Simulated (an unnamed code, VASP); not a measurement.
# Cross-check of HCl between VASP and the unnamed code

Wanted: the spread between two codes on one cell, functional and k mesh. The cell is taken from a series of VASP runs on this material, whose earlier steps may have relaxed, scaled or displaced it; both programs get it as it stands. Other levels of theory on this material are compared in a session of their own.

Calculated with the unnamed code; plane waves, with VASP 6.6.1 beside it; single point at PBEsol.

## (1) Set-up

The structure is orthorhombic, space group Imm2 (No. 44). Conventional cell: a = 4.251 Å, b = 5.748 Å, c = 4.344 Å, α = 90.00°, β = 90.00°, γ = 90.00°. H has 1 Cl at 1.29 Å nearest. Nearest to Cl lie 1 H at 1.29 Å. Farther neighbours and most contacts between anions are not listed.

## (2) the unnamed code: single point, PBEsol

The unnamed code runs on its default PAW (the set named soft_2) files.

A single point gives forces, pressure and levels at one fixed geometry, so differences don't come from the geometry; what else differs is listed under the comparison.

input.yaml

```yaml
crystal:
  lattice:
    - [-2.125369, 2.874181, 2.171904]
    - [2.125369, -2.874181, 2.171904]
    - [2.125369, 2.874181, -2.171904]
  atoms:
    - { symbol: H, position: [0.685437448, 0.685437448, 0.0] }
    - { symbol: Cl, position: [0.982562552, 0.982562552, 0.0] }
hamiltonian:
  xc: pbesol
  pseudopotentials: { kind: paw }
kpoints:
  mp_grid: { grid: [10, 10, 10] }
scf:
  occupations: { method: gaussian, width: 0.02 }
  n_extra_bands: 4
output:
  forces: true
  stress: true
  eigenvalues: true
```

On the command line:

```bash
dft run input.yaml --threads 2 --pin off --max-ram 4608MiB --backend cpu --events-out ev --progress --plain --runs-dir out
```

Numbers of over 12 decimals in the logs are rounded to 6 here.

The log of the run:

```text
scf.n_extra_bands = 4 over 4 filled bands (N_el = 8.0): the run solves 8 bands
Engine: dft, aarch64-unknown-linux-gnu
Pseudopotentials: kind: paw
Pseudopotential: H, paw, valence charge 1, recommended cutoff 420 eV (normal), H.paw
Pseudopotential: Cl, paw, valence charge 7, recommended cutoff 420 eV (normal), Cl.paw
Functional definition: PBEsol
  exchange = pbesol_x
  correlation = pbesol_c
Crystal: 2 atoms, lattice volume = 53.070 Å³
Basis set: ecut = 420 eV, 1013 PW (Γ), exchange–correlation on 60×60×60 points (8 copies of the dense FFT grid, shifted against one another)
Bands: 8, of which v1, the nominal top of the filled ones, is band 4 counted from 1 (3 counted from 0)
Symmetry: 4 space group operations
Space group: Imm2 (ITA 44), of the structure as read, at distance tolerance 3.8e-5 Å
k-points: 171 of 1000 (time reversal used)
Non-local potential: H, projectors of the file, l = 0: 2, l = 1: 1
Non-local potential: Cl, projectors of the file, l = 0: 2, l = 1: 2, l = 2: 2
PAW form: soft (Blöchl's): semilocal exchange-correlation on the pseudo side does not see the compensation charge
PAW frozen core: Cl, regenerated for the run's functional, and the local potential with it (the file was generated under x = pbe(κ = 0.804, μ = 0.219515), c = pbe(β = 0.066725))
PAW one-centre angular grid: H, 110 points (default); XC on 64 Gauss nodes
PAW one-centre angular grid: Cl, 110 points (default); XC on 64 Gauss nodes
Initial density: superposition of atomic densities (neutral atoms: chi_scale 0, normalization atom), corrected by the library's trained network
Initial wavefunctions: pseudopotential atomic-orbital guess
Functional: x = pbesol(κ = 0.804, μ = 0.123457), c = pbesol(β = 0.046)
SCF iter   1: F=—  HF=-1077.305688 eV  |F-HF|=—  |Δ(HF+E_count)|=         —  Δρ=2.53e-3  dr2=2.24e-3  ethr=1.77e-3  ⟨swp⟩=6.9  Hψ=12394  notcnv=0
preconditioner: auto → none  [insulator: Δε(μ)=5.056 eV  Ē_g=14.287 eV  σ=0.020 eV  W_gap=1.00  n_scr=8 (ndim 8)  ℏωp=14.4 eV  f_vac=0.154  D(μ)=0.00/eV (n_scr^D=0)  ε∞_Penn≈2.0]
SCF iter   2: F=—  HF=-1077.306129 eV  |F-HF|=—  |Δ(HF+E_count)|=   4.41e-4  Δρ=1.01e-3  dr2=2.98e-4  ethr=2.80e-5  ⟨swp⟩=2.4  Hψ=3624  notcnv=0
SCF iter   3: F=—  HF=-1077.306419 eV  |F-HF|=—  |Δ(HF+E_count)|=   2.89e-4  Δρ=3.37e-4  dr2=3.79e-5  ethr=3.73e-6  ⟨swp⟩=2.6  Hψ=2611  notcnv=0
SCF iter   4: F=—  HF=-1077.306444 eV  |F-HF|=—  |Δ(HF+E_count)|=   2.59e-5  Δρ=7.55e-5  dr2=1.50e-6  ethr=4.74e-7  ⟨swp⟩=2.8  Hψ=1859  notcnv=0
iter 5 did not close the SCF: its close was put off for the readings that it lacked (scf_convergence_deferred on its scf_iter line)
SCF iter   5: F=-1077.306448 eV  HF=-1077.306448 eV  |F-HF|=4.78e-8  |Δ(HF+E_count)|=   3.71e-6  Δρ=1.23e-5  dr2=8.19e-8  ethr=1.88e-8  ⟨swp⟩=2.4  Hψ=2009  notcnv=0
SCF iter   6: F=-1077.306448 eV  HF=-1077.306448 eV  |F-HF|=6.10e-10  |Δ(HF+E_count)|=   7.37e-8  Δρ=3.60e-6  dr2=7.00e-9  ethr=1.02e-9  ⟨swp⟩=2.9  Hψ=5034  notcnv=0
SCF 1 converged in 6 iterations: F = -1077.306448 eV  dr2 = 7.00e-9
  greatest PAW one-centre occupation: 0.905 electrons in one spin orbital (limit 2), on the Cl atom at site 1 (counted from 0), in its partial waves of l = 0
SCF converged after 6 iterations
Free energy (F): -1077.306448 eV
Harris-Foulkes:  -1077.306448 eV  (|F-HF|=6.10e-10)
Internal energy: -1077.306448 eV  (E = F + TS)
E sigma→0 (E₀):  -1077.306448 eV
Fermi energy:    -0.715923 eV
--- Per-component energies (eV) ---
  E_band       = -63.110972
  E_kinetic    = 172.497604
  E_local      = -373.235558  (includes V_loc(G=0)·N_el)
  E_nonlocal   = 30.659390
  E_hartree    = 117.869132
  E_xc         = -113.331102
  E_vxc        = -130.814667  (∫ρ·V_xc dr)
  E_paw        = -642.331477  (= ΣΔE_a)
  E_vpaw       = 2.044737  (= ΣTr[D̂ρ^β])
  E_aug_tail   = -0.001031  (compensation charges beyond the density's cutoff)
  E_ewald      = -269.511839
  E_core_change = 0.078432  (= ΣΔE_core)
  E_smearing   = -0.000000  (= −TS)
  E_closure    = -0.000000  (closes the sum)
  Σ components = -1077.306448   (vs F -1077.306448, Δ=0.00e0)
--- Forces (eV/Å), atoms counted from 1 ---
  atom   1  H     -0.00000000     0.00000000    -0.07512254
  atom   2  Cl    -0.00000000     0.00000000     0.07509756
  max |Σ_I F_I| component: 2.50e-5 eV/Å
--- Stress (GPa, compression-positive) ---
       -0.081938       0.000000       0.000000
        0.000000      -0.359911       0.000000
        0.000000       0.000000       0.496808
  P = ⅓ Tr σ = 0.0183 GPa (0.183 kbar)
--- Band table (eV; the first three rows and the last of 171) ---
  k-point 0: bands = ["-16.9371", "-6.9707", "-3.2593", "-3.2497", "1.8178", "5.4466", "8.4469", "9.3450"]
  k-point 1: bands = ["-16.9257", "-6.9801", "-3.3771", "-3.2642", "1.9537", "5.4789", "8.5156", "9.1124"]
  k-point 2: bands = ["-16.8958", "-7.0046", "-3.6724", "-3.2868", "2.2382", "5.6402", "8.5212", "8.7082"]
  k-point 170: bands = ["-16.7583", "-7.2294", "-4.2164", "-3.6445", "2.2670", "6.0369", "8.5942", "11.2088"]
```

It took 5.6 s on 2 threads of Arm Neoverse N1, shared host; peak memory 0.37 GiB; 11 s of CPU time.

Reading the cycles: dr2 is the Hartree energy of the density residual (eV), the measure of convergence; HF is the Harris–Foulkes estimate of the energy, which meets the free energy F at convergence.

The run ends at a pressure of 0.02 GPa, with forces up to 0.075 eV/Å.

## (3) VASP: single point, PBEsol

The same cell, functional, mesh and smearing now go to VASP, with its own data sets and cutoff.

Lines of VASP's logs that name or quote its potential files are left out.

INCAR

```
SYSTEM = HCl
PREC = Accurate
ENCUT = 400
EDIFF = 1E-08
NELM = 100
ISMEAR = 0
SIGMA = 0.02
LREAL = .FALSE.
ALGO = Normal
GGA = PS
NBANDS = 10
LORBIT = 11
LWAVE = .FALSE.
LCHARG = .FALSE.
KPAR = 4
```

POSCAR

```
HCl
1.0
   -2.1253690000      2.8741810000      2.1719040000
    2.1253690000     -2.8741810000      2.1719040000
    2.1253690000      2.8741810000     -2.1719040000
H Cl
1 1
Direct
    0.6854374480      0.6854374480      0.0000000000
    0.9825625520      0.9825625520      0.0000000000
```

KPOINTS

```
Automatic mesh
0
Gamma
10 10 10
0 0 0
```

KPOINTS_OPT

```
points round the band edges
26
Reciprocal
  0.0000000000   0.0000000000   0.0000000000 1
  0.0000000000   0.0000000000   0.0000000000 1
  0.0027061039  -0.0027061039  -0.0027061039 1
 -0.0027061039   0.0027061039   0.0027061039 1
 -0.0036595209   0.0036595209  -0.0036595209 1
  0.0036595209  -0.0036595209   0.0036595209 1
 -0.0027653541  -0.0027653541   0.0027653541 1
  0.0027653541   0.0027653541  -0.0027653541 1
  0.0101478895  -0.0101478895  -0.0101478895 1
 -0.0101478895   0.0101478895   0.0101478895 1
 -0.0137232034   0.0137232034  -0.0137232034 1
  0.0137232034  -0.0137232034   0.0137232034 1
 -0.0103700777  -0.0103700777   0.0103700777 1
  0.0103700777   0.0103700777  -0.0103700777 1
  0.0027061039  -0.0027061039  -0.0027061039 1
 -0.0027061039   0.0027061039   0.0027061039 1
 -0.0036595209   0.0036595209  -0.0036595209 1
  0.0036595209  -0.0036595209   0.0036595209 1
 -0.0027653541  -0.0027653541   0.0027653541 1
  0.0027653541   0.0027653541  -0.0027653541 1
  0.0101478895  -0.0101478895  -0.0101478895 1
 -0.0101478895   0.0101478895   0.0101478895 1
 -0.0137232034   0.0137232034  -0.0137232034 1
  0.0137232034  -0.0137232034   0.0137232034 1
 -0.0103700777  -0.0103700777   0.0103700777 1
  0.0103700777   0.0103700777  -0.0103700777 1
```

Potentials, in the order of the species: H and Cl (PBE family, release 64).

On the command line:

```bash
mpirun -np 4 vasp_std
```

The log of the run:

```text
[banner, memory and clock lines left out]
running    4 mpi-ranks, on    1 nodes
 distrk:  each k-point on    1 cores,    4 groups
 distr:  one band on    1 cores,    1 groups

 POSCAR found type information on POSCAR H Cl
 POSCAR found :  2 types and       2 ions
|                                                                             |
|               ----> ADVICE to this user running VASP <----                  |
|                                                                             |
|     You enforced a specific xc type in the INCAR file but a different       |
|     [... a line on the potential file left out ...]
|     I HOPE YOU KNOW WHAT YOU ARE DOING!                                     |
|                                                                             |

 LDA part: xc-table for (Slater+PW92), standard interpolation
 POSCAR, INCAR and KPOINTS ok, starting setup
 FFT: planning ... GRIDC
 FFT: planning ... GRID_SOFT
 FFT: planning ... GRID
 WAVECAR not read
 entering main loop
       N       E                     dE             d eps       ncg     rms          rms(c)
DAV:   1     0.235009893373E+02    0.23501E+02   -0.27146E+03  3436   0.493E+02
DAV:   2    -0.456947326307E+01   -0.28070E+02   -0.27194E+02  4238   0.101E+02
DAV:   3    -0.631457156387E+01   -0.17451E+01   -0.17435E+01  4168   0.264E+01
DAV:   4    -0.632657827993E+01   -0.12007E-01   -0.12005E-01  4378   0.260E+00
DAV:   5    -0.632667908271E+01   -0.10080E-03   -0.10080E-03  4484   0.218E-01    0.737E+00
DAV:   6    -0.618710702948E+01    0.13957E+00   -0.22020E-01  3900   0.224E+00    0.417E+00
DAV:   7    -0.615898108196E+01    0.28126E-01   -0.12461E-01  4000   0.179E+00    0.107E+00
DAV:   8    -0.616030368231E+01   -0.13226E-02   -0.92661E-03  3820   0.600E-01    0.180E-01
DAV:   9    -0.616053976533E+01   -0.23608E-03   -0.42671E-04  4076   0.143E-01    0.799E-02
DAV:  10    -0.616077481002E+01   -0.23504E-03   -0.18194E-04  3754   0.850E-02    0.234E-02
DAV:  11    -0.616078489467E+01   -0.10085E-04   -0.89099E-06  4454   0.185E-02    0.262E-02
DAV:  12    -0.616078784841E+01   -0.29537E-05   -0.24398E-06  3788   0.102E-02    0.438E-03
DAV:  13    -0.616078816075E+01   -0.31234E-06   -0.53069E-07  4084   0.421E-03    0.138E-03
DAV:  14    -0.616078824450E+01   -0.83746E-07   -0.49595E-08  3794   0.153E-03    0.152E-03
DAV:  15    -0.616078822377E+01    0.20725E-07   -0.85262E-09  4096   0.535E-04    0.298E-04
DAV:  16    -0.616078822114E+01    0.26324E-08   -0.14920E-09  3666   0.253E-04
   1 F= -.61607882E+01 E0= -.61607882E+01  d E =-.393927E-27
 Start KPOINTS_OPT (optional k-point list driver)
k-point batch [1-26\26]
       N       E                     dE             ncg
DAV:   1     0.184251965649E+04   -0.10727E+04      520
DAV:   2     0.976976250152E+03   -0.86554E+03      680
DAV:   3     0.927633654515E+03   -0.49343E+02      628
DAV:   4     0.927334727804E+03   -0.29893E+00      780
DAV:   5     0.927333910814E+03   -0.81699E-03      612
DAV:   6     0.927333901931E+03   -0.88827E-05      676
DAV:   7     0.927333901921E+03   -0.10881E-07      692
DAV:   8     0.927333901921E+03    0.84924E-10      688
```

From OUTCAR (step 3):

```text
ion  position               nearest neighbor table
   1  0.685  0.685  0.000-   2 1.29
   2  0.983  0.983  0.000-   1 1.29

  LATTYP: Found a body centered orthorhombic cell.
 ALAT       =     4.2507380000
 B/A-ratio  =     1.0218950215
 C/A-ratio  =     1.3523209382

 Subroutine GETGRP returns: Found  4 space group operations
 (whereof  4 operations were pure point group operations)

The static configuration has the point symmetry C_2v.

 Found    171 irreducible k-points:

   k-points           NKPTS =    171   k-points in BZ     NKDIM =    171   number of bands    NBANDS=     10

   dimension x,y,z NGX =    28 NGY =   28 NGZ =   28
   dimension x,y,z NGXF=    56 NGYF=   56 NGZF=   56

   ENCUT  =  400.0 eV  29.40 Ry    5.42 a.u.   6.82  6.82  6.82*2*pi/ulx,y,z

   NELECT =       8.0000    total number of electrons

 k-points in reciprocal lattice and weights: Automatic mesh
   0.00000000  0.00000000  0.00000000       0.001
   0.10000000  0.00000000 -0.00000000       0.004
   0.20000000  0.00000000 -0.00000000       0.004
   0.30000000  0.00000000 -0.00000000       0.004
   0.40000000  0.00000000 -0.00000000       0.004
   0.50000000  0.00000000  0.00000000       0.002
   0.00000000  0.10000000 -0.00000000       0.004
   0.10000000  0.10000000 -0.00000000       0.008
   0.20000000  0.10000000 -0.00000000       0.008
[...]
-0.40000000 -0.40000000  0.40000000       0.002
   0.50000000  0.50000000  0.50000000       0.001

 average (electrostatic) potential at core
       1 -40.3228       2 -97.4224

 E-fermi :  -3.7179

 k-point     1 :       0.0000    0.0000    0.0000
  band No.  band energies     occupation
      1     -17.5380      2.00000
      2      -7.5773      2.00000
      3      -3.8713      2.00000
      4      -3.8617      2.00000
      5       1.2240      0.00000
      6       4.9093      0.00000
      7       7.9850      0.00000
      8       8.8810      0.00000
      9       9.7122      0.00000
    ...

 k-point     2 :       0.1000    0.0000   -0.0000
  band No.  band energies     occupation
      1     -17.5238      2.00000
      2      -7.6502      2.00000
      3      -3.9222      2.00000
      4      -3.8758      2.00000
      5       1.4706      0.00000
      6       4.9439      0.00000
      7       7.8041      0.00000
      8       8.9064      0.00000
      9       9.5725      0.00000
    ...

 k-point     3 :       0.2000    0.0000   -0.0000
  band No.  band energies     occupation
      1     -17.4858      2.00000
      2      -7.8362      2.00000
      3      -4.0406      2.00000
      4      -3.9121      2.00000
      5       2.1473      0.00000
      6       4.9832      0.00000
      7       7.5371      0.00000
      8       8.5750      0.00000
      9       9.7265      0.00000
    ...

  Total       -0.0908707     -0.1818481     -0.0033768      0.0000000      0.0000000      0.0000000
  in kB       -2.7433773     -5.4899751     -0.1019466      0.0000000      0.0000000      0.0000000
  external PRESSURE =      -2.7784330 kB  Pullay stress =       0.0000000 kB

  energy-cutoff  :      400.00
  volume of cell :       53.07
      direct lattice vectors                 reciprocal lattice vectors
    -2.125369000  2.874181000  2.171904000     0.000000000  0.173962600  0.230212753
     2.125369000 -2.874181000  2.171904000     0.235253267  0.000000000  0.230212753
     2.125369000  2.874181000 -2.171904000     0.235253267  0.173962600  0.000000000

 POSITION                                       TOTAL-FORCE (eV/Angst)
 -----------------------------------------------------------------------------------
      0.00000      0.00000      2.97741         0.000000      0.000000     -0.000226
      0.00000      0.00000      4.26806        -0.000000     -0.000000      0.000226
 -----------------------------------------------------------------------------------
    total drift:                               -0.000002     -0.000002      0.000050

  FREE ENERGIE OF THE ION-ELECTRON SYSTEM (eV)
  ---------------------------------------------------
  free  energy   TOTEN  =        -6.1607882211 eV

  energy  without entropy=       -6.1607882211  energy(sigma->0) =       -6.16078822

 total charge
# of ion       s       p       d       tot
------------------------------------------
    1        0.530   0.049   0.000   0.580
    2        1.587   3.541   0.000   5.128
--------------------------------------------------
tot          2.117   3.590   0.000   5.707

[... 3 further parts left out ...]
```

The run ends at a pressure of -0.28 GPa, with forces up to 2.3e-4 eV/Å.

## (4) Side by side

Known differences besides the potentials themselves: the cutoff is 420 eV in the unnamed code and 400 eV in VASP; the unnamed code makes its cores anew for this functional, VASP keeps those of its PBE data sets; VASP leaves aspherical gradient terms in its spheres out (LASPH is not set), the unnamed code keeps them. Total energies have different zeros and are not compared.

Compared:

| quantity | unnamed code | VASP | difference |
| --- | --- | --- | --- |
| pressure (GPa) | 0.02 | -0.28 | +0.30 |
| gap on the k mesh (eV) | 5.067 | 5.086 | -0.018 |

At this near-relaxed geometry the largest component of a force difference is 75 meV/Å. A gap on the mesh is an upper bound, since the band edges may lie between its points.

## (5) Further runs

Further runs change the set-up of one program: the unnamed code's method, potentials or start, or VASP's data sets, cutoff or form of LDA. The table gives the unnamed code less VASP for each quantity, since a change that brings one quantity closer may part another.

| run | r.m.s. force difference (meV/Å) | pressure (GPa) | gap on the k mesh (eV) |
| --- | --- | --- | --- |
| as above | 43 | 0.30 | -0.018 |
| cores kept as stored | 43 | 0.30 | -0.019 |
| unnamed code's larger PAW set (cutoff 1000 eV) | 34 | 0.27 | -0.019 |
| norm-conserving potentials (cutoff 980 eV) | 6.9 | 0.21 | -0.020 |

Wall times of the further runs, in the table's order: the unnamed code 5.4 s, the unnamed code 30 s and the unnamed code 18 s, on 2 threads of Arm Neoverse N1, shared host.

## (6) Summary of results

| Item | Value |
| --- | --- |
| r.m.s. force difference (single point, PBEsol) | 43 meV/Å |

What this shows: The r.m.s. force difference is 43 meV/Å (single point, PBEsol), beyond the 12 meV/Å picked in this series as the mark of a large difference. Single point, PBEsol, norm-conserving potentials (cutoff 980 eV): r.m.s. force difference goes from 43 to 6.9 meV/Å; the difference in pressure goes from 0.30 to 0.21 GPa. 17 further runs of this series are not shown here. Such differences can come from data sets, numerical settings and the points named under the comparisons, not from the functional's error against experiment.

[Lines on the potential files, build, host, timing and source positions are cut from VASP's logs without a mark.]

[Logs are printed without paths, hosts, clocks, repeated set-up lines and the standing remarks that a program may print on its own settings, such as how far it seeks lower states.]

[Hosts, paths, dates, database ids (printed as entryN), source tags and the programs' standing remarks are cut or masked in the printed files.]
